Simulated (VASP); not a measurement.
System: SiC (Moissanite 3C), space group F-43m.

```xyz
2
Lattice="0.0000 2.1790 2.1790 2.1790 0.0000 2.1790 2.1790 2.1790 0.0000" Properties=species:S:1:pos:R:3 pbc="T T T"
Si    0.0000    0.0000    0.0000
C     3.2685    3.2685    3.2685
```

Level of theory: PBEsol; plane waves and PAW (Si, C), in VASP 6.6.1. Run with PAW datasets (Si, C), PAW release PBE 64, 6×6×6 k-mesh, ENCUT 400 eV, ISMEAR 0, SIGMA 0.05 eV. Semilocal functionals make the gap too small, so transition levels near the band edges are uncertain.

Question: Predict the Born effective charge.

Neutrality makes the Born charges add up to zero. The most electronegative element, C, alone carries negative charge. Mean Born effective charge: Si1 2.75, C2 -2.75 e.

Born effective charge (e), principal values of the symmetric part by kind of site:

| atom | atoms with these values | low | middle | high | mean |
| --- | --- | --- | --- | --- | --- |
| Si1 | 1 | 2.75 | 2.75 | 2.75 | 2.75 |
| C2 | 1 | -2.75 | -2.75 | -2.75 | -2.75 |

In full for C2:

```
-2.75  0.00  0.00
 0.00 -2.75  0.00
 0.00  0.00 -2.75
```

Measured cost of this study's runs, whether or not they are used above (VASP), all on 1 × NVIDIA H100 80GB HBM3 (shared with other runs) with 1 MPI rank × 5 threads of AMD EPYC 7R13 (Zen 3), shared host:

| run | level | formula | atoms | charge | k-mesh | cutoff | wall time |
| --- | --- | --- | --- | --- | --- | --- | --- |
| cell relaxation | PBEsol | SiC | 2 | 0 | 5×5×5 | 520 eV | 12 s |
| DFPT phonons and dielectric response | PBEsol | SiC | 2 | 0 | 6×6×6 | 400 eV | 1.9 min |
| SCF | PBEsol | SiC | 216 | 0 | 1×1×1 | 400 eV | 2.2 min |
| relaxation of atoms | PBEsol | N | 2 | 0 | 1×1×1 | 400 eV | 15 s |
| cell relaxation | PBEsol | C | 2 | 0 | 13×13×13 | 400 eV | 2.2 min |
| cell relaxation | PBEsol | Si | 2 | 0 | 9×9×9 | 400 eV | 46 s |
| relaxation of atoms | PBEsol, spin-polarised | Si108C107N | 216 | 0 | 1×1×1 | 400 eV | 17 min |
| relaxation of atoms | PBEsol | Si108C107N | 216 | +1 | 1×1×1 | 400 eV | 8.7 min |

[Lines on the potential files, build, host, timing and source positions are cut from VASP's logs without a mark.]

[Logs are printed without paths, hosts, clocks, repeated set-up lines and the standing remarks that a program may print on its own settings, such as how far it seeks lower states.]

[Hosts, paths, dates, database ids (printed as entryN), source tags and the programs' standing remarks are cut or masked in the printed files.]

[Runs that stopped without an error message from VASP are left out.]

[In band tables of VASP the shares of atoms and orbitals are scaled to a sum of 1 inside the atoms' spheres.]
